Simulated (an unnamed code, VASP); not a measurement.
## Cross-check of TlBr between VASP and the unnamed code

Wanted: the spread between two codes on one cell, functional and k mesh. The cell is taken from a series of runs on this material, whose earlier steps may have relaxed, scaled, displaced or heated it; both programs get it as it stands.

Calculated with the unnamed code; plane waves, with VASP 6.6.1 beside it; PBE.

**1. Starting point**

Symmetry: Pm-3m, No. 221, cubic system. Conventional cell: a = 4.012 Å, b = 4.012 Å, c = 4.012 Å, α = 90.00°, β = 90.00°, γ = 90.00°. Nearest to Tl lie 8 Br at 3.47 Å. Nearest to Br lie 8 Tl at 3.47 Å. Farther neighbours and most contacts between anions are not listed.

Structure file:

```
Tl Br
1.0
     4.01190    0.00000    0.00000
     0.00000    4.01190    0.00000
     0.00000    0.00000    4.01190
Tl Br
1 1
Direct
  0.00000 0.00000 0.00000
  0.50000 0.50000 0.50000
```

**2. VASP: zone-centre phonons, PBE**

Second derivatives magnify differences that forces hide, and they need a tight electronic threshold.

Lines of VASP's logs that name or quote its potential files are left out.

INCAR

```
SYSTEM = TlBr
PREC = Accurate
ENCUT = 500
EDIFF = 1E-08
NELM = 120
ISMEAR = 0
SIGMA = 0.01
LREAL = .FALSE.
ALGO = Normal
GGA = PE
NBANDS = 16
LORBIT = 11
LWAVE = .FALSE.
LCHARG = .FALSE.
ISIF = 2
IBRION = 8
LEPSILON = .TRUE.
LASPH = .TRUE.
GGA_COMPAT = .FALSE.
EFERMI = MIDGAP
KPAR = 2
```

POSCAR

```
TlBr
1.0
    4.0118950872      0.0000000000      0.0000000000
    0.0000000000      4.0118950872      0.0000000000
    0.0000000000      0.0000000000      4.0118950872
Tl Br
1 1
Direct
    0.0000000000      0.0000000000      0.0000000000
    0.5000000000      0.5000000000      0.5000000000
```

KPOINTS

```
Automatic mesh
0
Gamma
8 8 8
0 0 0
```

PAW data sets: Tl_d and Br (PBE family, release 64).

Started as:

```
mpirun -np 2 vasp_std
```

Numbers of over 12 decimals in the logs are rounded to 6 here.

Output:

```text
[banner, memory and clock lines left out]
running    2 mpi-ranks, on    1 nodes
 distrk:  each k-point on    1 cores,    2 groups
 distr:  one band on    1 cores,    1 groups

 POSCAR found type information on POSCAR TlBr
 POSCAR found :  2 types and       2 ions
 LDA part: xc-table for (Slater+PW92), standard interpolation
 POSCAR, INCAR and KPOINTS ok, starting setup
 FFT: planning ... GRIDC
 FFT: planning ... GRID_SOFT
 FFT: planning ... GRID
 WAVECAR not read
 entering main loop
       N       E                     dE             d eps       ncg     rms          rms(c)
DAV:   1     0.943401281852E+02    0.94340E+02   -0.96544E+03  1152   0.105E+03
DAV:   2    -0.245012657513E+01   -0.96790E+02   -0.93089E+02  1456   0.223E+02
DAV:   3    -0.580520105957E+01   -0.33551E+01   -0.33506E+01  1288   0.376E+01
DAV:   4    -0.582410890445E+01   -0.18908E-01   -0.18907E-01  1480   0.334E+00
DAV:   5    -0.582431434744E+01   -0.20544E-03   -0.20544E-03  1320   0.321E-01    0.267E+00
DAV:   6    -0.556815849607E+01    0.25616E+00   -0.40889E-01  1176   0.323E+00    0.155E+00
DAV:   7    -0.554112994152E+01    0.27029E-01   -0.12998E-01  1240   0.160E+00    0.845E-01
DAV:   8    -0.554182687841E+01   -0.69694E-03   -0.17826E-02  1240   0.882E-01    0.170E-01
DAV:   9    -0.554150965645E+01    0.31722E-03   -0.14489E-03  1360   0.206E-01    0.791E-02
DAV:  10    -0.554165233840E+01   -0.14268E-03   -0.32659E-04  1224   0.953E-02    0.241E-02
DAV:  11    -0.554165082716E+01    0.15112E-05   -0.30857E-05  1320   0.377E-02    0.594E-03
DAV:  12    -0.554165138024E+01   -0.55309E-06   -0.26889E-06  1320   0.855E-03    0.269E-03
DAV:  13    -0.554165143176E+01   -0.51518E-07   -0.19699E-07  1328   0.277E-03    0.778E-04
DAV:  14    -0.554165146669E+01   -0.34930E-07   -0.24708E-08  1384   0.890E-04    0.243E-04
DAV:  15    -0.554165148023E+01   -0.13541E-07   -0.95986E-10   704   0.157E-04    0.124E-04
DAV:  16    -0.554165148205E+01   -0.18199E-08   -0.16625E-10   656   0.913E-05
   1 F= -.55416515E+01 E0= -.55416515E+01  d E =0.000000E+00
 Linear response reoptimize wavefunctions to high precision
DAV:   1    -0.554165148244E+01   -0.38881E-09   -0.23094E-11   696   0.355E-05
DAV:   2    -0.554165148240E+01    0.39336E-10   -0.45730E-12   632   0.137E-05
 Linear response G [H, r] |phi>, progress :
  Direction:   1
       N       E                     dE             d eps       ncg     rms
RMM:   1    -0.907586157470E+02   -0.90759E+02    0.62853E+01  2006   0.791E+01
RMM:   2    -0.833713501289E+02    0.73873E+01   -0.57032E+00  1820   0.118E+01
RMM:   3    -0.834065266935E+02   -0.35177E-01   -0.10418E-01  1914   0.153E+00
RMM:   4    -0.834073469077E+02   -0.82021E-03   -0.40239E-03  1992   0.219E-01
RMM:   5    -0.834073247504E+02    0.22157E-04   -0.16941E-04  2044   0.442E-02
RMM:   6    -0.834073259165E+02   -0.11661E-05   -0.12727E-05  2055   0.897E-03
RMM:   7    -0.834073257575E+02    0.15901E-06   -0.73603E-07  1931   0.239E-03
RMM:   8    -0.834073257623E+02   -0.47397E-08    0.47099E-07  1555   0.753E-04
RMM:   9    -0.834073257420E+02    0.20297E-07    0.45400E-06  1294   0.441E-04
RMM:  10    -0.834073257405E+02    0.14287E-08   -0.13590E-06  1175   0.365E-04
RMM:  11    -0.834073257502E+02   -0.96784E-08   -0.19068E-06  1060   0.352E-04
RMM:  12    -0.834073257554E+02   -0.51676E-08    0.19206E-07   973   0.351E-04
RMM:  13    -0.834073257633E+02   -0.79402E-08    0.16489E-05   918   0.350E-04
 Linear response G [H, r] |phi>, progress :
  Direction:   2
       N       E                     dE             d eps       ncg     rms
RMM:   1    -0.897218562390E+02   -0.89722E+02   -0.16229E+01  2012   0.766E+01
RMM:   2    -0.853747084172E+02    0.43471E+01   -0.41143E+00  1816   0.109E+01
RMM:   3    -0.854107483743E+02   -0.36040E-01   -0.56356E-02  1903   0.125E+00
RMM:   4    -0.854112699325E+02   -0.52156E-03   -0.18617E-03  2006   0.164E-01
RMM:   5    -0.854112534956E+02    0.16437E-04   -0.17408E-04  2043   0.317E-02
RMM:   6    -0.854112403063E+02    0.13189E-04    0.29751E-05  2081   0.730E-03
RMM:   7    -0.854112452862E+02   -0.49800E-05   -0.19069E-04  1981   0.291E-03
RMM:   8    -0.854112459313E+02   -0.64503E-06   -0.13217E-04  1567   0.189E-03
RMM:   9    -0.854112460503E+02   -0.11907E-06   -0.13552E-04  1269   0.169E-03
RMM:  10    -0.854112450371E+02    0.10132E-05   -0.11585E-04  1170   0.167E-03
RMM:  11    -0.854112450538E+02   -0.16759E-07   -0.82392E-05  1093   0.164E-03
RMM:  12    -0.854112450091E+02    0.44746E-07   -0.11636E-04  1029   0.166E-03
 Linear response G [H, r] |phi>, progress :
  Direction:   3
       N       E                     dE             d eps       ncg     rms
RMM:   1    -0.901267110803E+02   -0.90127E+02   -0.48469E+01  1940   0.769E+01
RMM:   2    -0.884199470586E+02    0.17068E+01   -0.31209E+00  1812   0.104E+01
RMM:   3    -0.884441812565E+02   -0.24234E-01   -0.37565E-02  1855   0.114E+00
RMM:   4    -0.884444232030E+02   -0.24195E-03   -0.11002E-03  1946   0.148E-01
[...]
Direction:   1
       N       E                     dE             d eps       ncg     rms          rms(c)
RMM:   1    -0.908459447652E+00   -0.90846E+00   -0.40144E+00  2204   0.367E+00
RMM:   2    -0.943332800654E+00   -0.34873E-01   -0.17938E-02  1822   0.645E-01
RMM:   3    -0.943548492701E+00   -0.21569E-03   -0.35208E-04  1810   0.795E-02
[...]
RMM:  10    -0.970656574849E+00   -0.36076E-05    0.12997E-07  4088   0.684E-04    0.207E-04
RMM:  11    -0.970656313625E+00    0.26122E-06   -0.20557E-07  3724   0.183E-04    0.239E-05
RMM:  12    -0.970656011068E+00    0.30256E-06   -0.11419E-07  2230   0.521E-05    0.138E-05
RMM:  13    -0.970655962104E+00    0.48964E-07   -0.98800E-08  1537   0.505E-05    0.195E-06
 change of polarisation eV/A/(eV/A) component  1 :     1.749     0.183    -0.098
 dielectric tensor                  component  1 :     5.901     0.513    -0.275
 Linear response to external field, progress :
  Direction:   2
       N       E                     dE             d eps       ncg     rms          rms(c)
RMM:   1    -0.924973155342E+00   -0.92497E+00   -0.39303E+00  4683   0.364E+00
RMM:   2    -0.962513636216E+00   -0.37540E-01   -0.14885E-02  3917   0.588E-01    0.183E+00
RMM:   3    -0.901022429489E+00    0.61491E-01   -0.79464E-02  3405   0.163E+00    0.940E-01
RMM:   4    -0.938210531569E+00   -0.37188E-01   -0.63098E-02  3807   0.140E+00    0.280E-01
RMM:   5    -0.966909402501E+00   -0.28699E-01   -0.18239E-03  3826   0.302E-01    0.410E-02
RMM:   6    -0.968127257234E+00   -0.12179E-02   -0.34387E-05  3970   0.356E-02    0.223E-02
RMM:   7    -0.970563743251E+00   -0.24365E-02   -0.22463E-05  3810   0.309E-02    0.566E-03
RMM:   8    -0.970654920176E+00   -0.91177E-04   -0.23780E-06  3905   0.723E-03    0.145E-03
RMM:   9    -0.970653028536E+00    0.18916E-05   -0.18774E-07  4030   0.193E-03    0.407E-04
RMM:  10    -0.970656729621E+00   -0.37011E-05    0.39337E-08  4081   0.682E-04    0.207E-04
RMM:  11    -0.970656396671E+00    0.33295E-06   -0.10174E-08  3723   0.181E-04    0.239E-05
RMM:  12    -0.970656091598E+00    0.30507E-06   -0.55197E-08  2237   0.513E-05    0.137E-05
RMM:  13    -0.970656043463E+00    0.48136E-07   -0.34459E-08  1553   0.497E-05    0.193E-06
 change of polarisation eV/A/(eV/A) component  2 :     0.183     1.749    -0.099
 dielectric tensor                  component  2 :     0.514     5.901    -0.276
 Linear response to external field, progress :
  Direction:   3
       N       E                     dE             d eps       ncg     rms          rms(c)
RMM:   1    -0.924969594843E+00   -0.92497E+00   -0.39303E+00  4678   0.364E+00
RMM:   2    -0.962513484212E+00   -0.37544E-01   -0.14887E-02  3911   0.589E-01    0.183E+00
RMM:   3    -0.901033236222E+00    0.61480E-01   -0.79572E-02  3405   0.163E+00    0.940E-01
RMM:   4    -0.938206757636E+00   -0.37174E-01   -0.63060E-02  3811   0.140E+00    0.280E-01
RMM:   5    -0.966906138122E+00   -0.28699E-01   -0.18214E-03  3819   0.301E-01    0.409E-02
RMM:   6    -0.968132864032E+00   -0.12267E-02   -0.34329E-05  3975   0.356E-02    0.222E-02
RMM:   7    -0.970565917446E+00   -0.24331E-02   -0.22405E-05  3796   0.308E-02    0.565E-03
RMM:   8    -0.970655475824E+00   -0.89558E-04   -0.23848E-06  3901   0.724E-03    0.144E-03
RMM:   9    -0.970652962371E+00    0.25135E-05   -0.21544E-07  4018   0.193E-03    0.406E-04
RMM:  10    -0.970656558592E+00   -0.35962E-05   -0.81502E-08  4092   0.682E-04    0.207E-04
RMM:  11    -0.970656314907E+00    0.24368E-06   -0.48289E-08  3710   0.182E-04    0.239E-05
RMM:  12    -0.970656009176E+00    0.30573E-06   -0.32760E-08  2216   0.519E-05    0.137E-05
RMM:  13    -0.970655959503E+00    0.49673E-07   -0.11727E-08  1575   0.504E-05    0.194E-06
 change of polarisation eV/A/(eV/A) component  3 :     0.059     0.026     1.749
 dielectric tensor                  component  3 :     0.165     0.073     5.901
 Linear response DOF=           2
 Linear response progress:
  Degree of freedom:   1/  2
       N       E                     dE             d eps       ncg     rms          rms(c)
RMM:   1    -0.340331059141E+00   -0.34033E+00   -0.25483E-01  3815   0.355E+00
RMM:   2    -0.341428876530E+00   -0.10978E-02   -0.27495E-03  3670   0.404E-01    0.295E-02
RMM:   3    -0.341212468733E+00    0.21641E-03   -0.50448E-05  4167   0.505E-02    0.161E-02
RMM:   4    -0.340906261627E+00    0.30621E-03   -0.62456E-06  3947   0.173E-02    0.257E-03
RMM:   5    -0.340899875761E+00    0.63859E-05   -0.11718E-07  4328   0.244E-03    0.128E-03
RMM:   6    -0.340910444919E+00   -0.10569E-04   -0.10142E-07  4031   0.223E-03    0.394E-04
RMM:   7    -0.340912321047E+00   -0.18761E-05   -0.48528E-09  4276   0.409E-04    0.144E-04
RMM:   8    -0.340913419957E+00   -0.10989E-05   -0.24921E-09  4029   0.282E-04    0.318E-05
RMM:   9    -0.340913262884E+00    0.15707E-06   -0.79217E-10  4490   0.527E-05    0.123E-05
RMM:  10    -0.340913221650E+00    0.41234E-07   -0.83167E-10  4282   0.337E-05    0.283E-06
RMM:  11    -0.340913227951E+00   -0.63015E-08   -0.78637E-10  4458   0.184E-05    0.656E-07
 first order change of Fermi-energy  -0.97216E-04
 force on displaced ion       1 direction 1 :  -0.218   0.000  -0.000
 Born effective charge ion    1 direction 1 :   2.082   0.000   0.000
 Linear response progress:
  Degree of freedom:   2/  2
       N       E                     dE             d eps       ncg     rms          rms(c)
RMM:   1    -0.142359847491E+00   -0.14236E+00    0.92478E-02  4727   0.151E+00
RMM:   2    -0.141864810687E+00    0.49504E-03   -0.15004E-03  3775   0.199E-01    0.463E-02
RMM:   3    -0.142242455639E+00   -0.37764E-03   -0.38018E-05  3862   0.298E-02    0.253E-02
RMM:   4    -0.142709215279E+00   -0.46676E-03   -0.25592E-05  3727   0.264E-02    0.591E-03
RMM:   5    -0.142758442556E+00   -0.49227E-04   -0.16202E-06  3903   0.879E-03    0.278E-03
RMM:   6    -0.142746158127E+00    0.12284E-04   -0.31476E-08  4006   0.997E-04    0.177E-03
RMM:   7    -0.142741239680E+00    0.49184E-05   -0.26968E-08  3891   0.101E-03    0.322E-04
RMM:   8    -0.142737829845E+00    0.34098E-05   -0.21908E-09  3939   0.209E-04    0.107E-04
RMM:   9    -0.142737008895E+00    0.82095E-06   -0.10856E-09  3939   0.111E-04    0.265E-05
RMM:  10    -0.142736868580E+00    0.14031E-06   -0.49242E-10  3878   0.319E-05    0.395E-06
RMM:  11    -0.142736919636E+00   -0.51056E-07    0.19007E-10  3661   0.182E-05    0.237E-06
RMM:  12    -0.142736945217E+00   -0.25581E-07   -0.45605E-09  3518   0.117E-05    0.436E-07
RMM:  13    -0.142736941716E+00    0.35012E-08    0.69988E-09  1979   0.972E-06    0.312E-07
 first order change of Fermi-energy   0.54570E-03
 force on displaced ion       2 direction 1 :  -0.182   0.000  -0.000
 Born effective charge ion    2 direction 1 :  -2.085   0.000   0.000
 Born effective charges drift removed
 Linear response finished
```

From OUTCAR (step 2):

```text
ion  position               nearest neighbor table
   1  0.000  0.000  0.000-
   2  0.500  0.500  0.500-

  LATTYP: Found a simple cubic cell.
 ALAT       =     4.0118950872

 Subroutine GETGRP returns: Found 48 space group operations
 (whereof 48 operations were pure point group operations)

The static configuration has the point symmetry O_h .

 Found     35 irreducible k-points:

   k-points           NKPTS =     35   k-points in BZ     NKDIM =     35   number of bands    NBANDS=     16

   dimension x,y,z NGX =    30 NGY =   30 NGZ =   30
   dimension x,y,z NGXF=    60 NGYF=   60 NGZF=   60

   ENCUT  =  500.0 eV  36.75 Ry    6.06 a.u.   7.31  7.31  7.31*2*pi/ulx,y,z

   NELECT =      20.0000    total number of electrons

 k-points in reciprocal lattice and weights: Automatic mesh
   0.00000000  0.00000000  0.00000000       0.002
   0.12500000  0.00000000  0.00000000       0.012
   0.25000000  0.00000000  0.00000000       0.012
   0.37500000  0.00000000  0.00000000       0.012
   0.50000000  0.00000000  0.00000000       0.006
   0.12500000  0.12500000  0.00000000       0.023
   0.25000000  0.12500000  0.00000000       0.047
   0.37500000  0.12500000  0.00000000       0.047
   0.50000000  0.12500000  0.00000000       0.023
[...]
0.50000000  0.50000000  0.37500000       0.012
   0.50000000  0.50000000  0.50000000       0.002

 average (electrostatic) potential at core
       1 -86.0560       2 -62.0870

  Total        0.2483307      0.2483307      0.2483307      0.0000000      0.0000000      0.0000000
  in kB        6.1615828      6.1615828      6.1615828      0.0000000      0.0000000      0.0000000
  external PRESSURE =       6.1615828 kB  Pullay stress =       0.0000000 kB

  energy-cutoff  :      500.00
  volume of cell :       64.57
      direct lattice vectors                 reciprocal lattice vectors
     4.011895087  0.000000000  0.000000000     0.249258761  0.000000000  0.000000000
     0.000000000  4.011895087  0.000000000     0.000000000  0.249258761  0.000000000
     0.000000000  0.000000000  4.011895087     0.000000000  0.000000000  0.249258761

 POSITION                                       TOTAL-FORCE (eV/Angst)
 -----------------------------------------------------------------------------------
      0.00000      0.00000      0.00000         0.000000      0.000000      0.000000
      2.00595      2.00595      2.00595         0.000000      0.000000      0.000000
 -----------------------------------------------------------------------------------
    total drift:                                0.000000     -0.000000     -0.000000

 MACROSCOPIC STATIC DIELECTRIC TENSOR (including local field effects in DFT)
 ------------------------------------------------------
           5.900685     0.000000     0.000000
           0.000000     5.900685     0.000000
          -0.000000     0.000000     5.900685
 ------------------------------------------------------

 PIEZOELECTRIC TENSOR (including local field effects)  for field in x, y, z        (C/m^2)
          XX          YY          ZZ          XY          YZ          ZX
  --------------------------------------------------------------------------------
  x     0.00000     0.00000     0.00000     0.00000     0.00000     0.00000
  y     0.00000     0.00000     0.00000     0.00000     0.00000     0.00000
  z     0.00000     0.00000     0.00000     0.00000     0.00000     0.00000

 BORN EFFECTIVE CHARGES (including local field effects) (in |e|, cummulative output)
 ---------------------------------------------------------------------------------
 ion    1
    1     2.08365    -0.00000    -0.00000
    2     0.00000     2.08365     0.00000
    3     0.00000     0.00000     2.08365
 ion    2
    1    -2.08365     0.00000     0.00000
    2    -0.00000    -2.08365    -0.00000
    3    -0.00000     0.00000    -2.08365

 Eigenvectors and eigenvalues of the dynamical matrix
 ----------------------------------------------------

   1 f  =    0.905718 THz     5.690796 2PiTHz   30.211511 cm-1     3.745748 meV
             X         Y         Z           dx          dy          dz
      0.000000  0.000000  0.000000     0.000000    0.512409    0.238960
      2.005948  2.005948  2.005948    -0.000000   -0.747534   -0.348610

   2 f  =    0.905718 THz     5.690796 2PiTHz   30.211511 cm-1     3.745748 meV
             X         Y         Z           dx          dy          dz
      0.000000  0.000000  0.000000    -0.000000   -0.238960    0.512409
      2.005948  2.005948  2.005948     0.000000    0.348610   -0.747534

   3 f  =    0.905718 THz     5.690796 2PiTHz   30.211511 cm-1     3.745748 meV
             X         Y         Z           dx          dy          dz
      0.000000  0.000000  0.000000    -0.565389   -0.000000   -0.000000
      2.005948  2.005948  2.005948     0.824825   -0.000000   -0.000000

   4 f/i=    0.038166 THz     0.239802 2PiTHz    1.273072 cm-1     0.157841 meV
             X         Y         Z           dx          dy          dz
      0.000000  0.000000  0.000000    -0.806863    0.163065    0.052126
      2.005948  2.005948  2.005948    -0.553077    0.111775    0.035731

   5 f/i=    0.038166 THz     0.239802 2PiTHz    1.273072 cm-1     0.157841 meV
             X         Y         Z           dx          dy          dz
      0.000000  0.000000  0.000000    -0.000000    0.251147   -0.785659
      2.005948  2.005948  2.005948    -0.000000    0.172153   -0.538542

   6 f/i=    0.038166 THz     0.239802 2PiTHz    1.273072 cm-1     0.157841 meV
             X         Y         Z           dx          dy          dz
      0.000000  0.000000  0.000000    -0.171194   -0.768551   -0.245678
      2.005948  2.005948  2.005948    -0.117347   -0.526815   -0.168404

 MACROSCOPIC STATIC DIELECTRIC TENSOR IONIC CONTRIBUTION
 ------------------------------------------------------
          60.469685    -0.000000     0.000000
          -0.000000    60.469685    -0.000000
           0.000000    -0.000000    60.469685
 ------------------------------------------------------

 ELASTIC MODULI CONTR FROM IONIC RELAXATION (kBar)
 Direction    XX          YY          ZZ          XY          YZ          ZX
 --------------------------------------------------------------------------------
 XX           0.0000      0.0000      0.0000      0.0000      0.0000      0.0000
 YY           0.0000      0.0000      0.0000      0.0000      0.0000      0.0000
 ZZ           0.0000      0.0000      0.0000      0.0000      0.0000      0.0000
 XY           0.0000      0.0000      0.0000      0.0000      0.0000      0.0000
 YZ           0.0000      0.0000      0.0000      0.0000      0.0000      0.0000
 ZX           0.0000      0.0000      0.0000      0.0000      0.0000      0.0000
 --------------------------------------------------------------------------------

 PIEZOELECTRIC TENSOR IONIC CONTR  for field in x, y, z        (C/m^2)
          XX          YY          ZZ          XY          YZ          ZX
  --------------------------------------------------------------------------------
  x     0.00000     0.00000     0.00000     0.00000     0.00000     0.00000
  y     0.00000     0.00000     0.00000     0.00000     0.00000     0.00000
  z     0.00000     0.00000     0.00000     0.00000     0.00000     0.00000
```

The dielectric response converges more slowly with the mesh than energies do, so tensor and charges may still move on a finer one.

(Continued in part 2 of 2.)

[Lines on the potential files, build, host, timing and source positions are cut from VASP's logs without a mark.]

[Logs are printed without paths, hosts, clocks, repeated set-up lines and the standing remarks that a program may print on its own settings, such as how far it seeks lower states.]

[Hosts, paths, dates, database ids (printed as entryN), source tags and the programs' standing remarks are cut or masked in the printed files.]

[VASP runs that did not converge can be left out without a line of their own.]
